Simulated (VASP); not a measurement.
Input of a VASP 6.6.1 run:

The input INCAR:

```
SYSTEM = Nb2Ru
  ALGO = Normal
  EDIFF = 1E-7
  ENCUT = 520
  GGA = PE
  ISIF = 2
  ISMEAR = -1
  LASPH = .True.
  LCHARG = .True.
  LELF = .True.
  LREAL = .False.
  LVHAR = .True.
  LWAVE = .False.
  NBANDS = 49
  NELM = 60
  PREC = Accurate
  SIGMA = 0.05
```

Contents of KPOINTS:

```
k-points
0
Gamma
  8 6 4
  0 0 0
```

The input POSCAR:

```
Nb2Ru
1.0
    3.2875320000      0.0000000000      0.0000000000
    0.0000000000     -4.6593080000      0.0000000000
   -1.6437660000      0.0000000000     -6.6221880000
Nb Ru
4 2
Direct
    0.6549225600      0.9966101100      0.3236283500
    0.1549225600      0.4966101100      0.3236283500
    0.3341125600      0.9966101100      0.6820083500
    0.8341125600      0.4966101100      0.6820083500
    0.5109648700      0.5067797800      0.9943633000
    0.0109648700      0.0067797800      0.9943633000
```

Potentials or basis: VASP PAW PBE potentials, release 64 (Nb_sv, Ru_pv).

Run with:

```bash
$ cat potpaw_PBE.64/Nb_sv/POTCAR potpaw_PBE.64/Ru_pv/POTCAR > POTCAR
$ mpirun -np 1 vasp_std > vasp.out
```

Q: What does it give for the pressure?

A: -2.7 GPa.

Q: Predict the largest force.

A: 0.584 eV/Å.

Q: Estimate the band gap on the k mesh.

A: None (metal or under the smearing width).

Stress tensor (GPa, compression positive):
```
-2.63  0.03  0.07
 0.03 -3.03 -0.10
 0.07 -0.10 -2.38
```

Cost: the PBE single point behind this (6 atoms in its input) took 10 min (wall time) on one MPI rank of AMD EPYC 7R13 (Zen 3). The host was shared, so the time is rough.
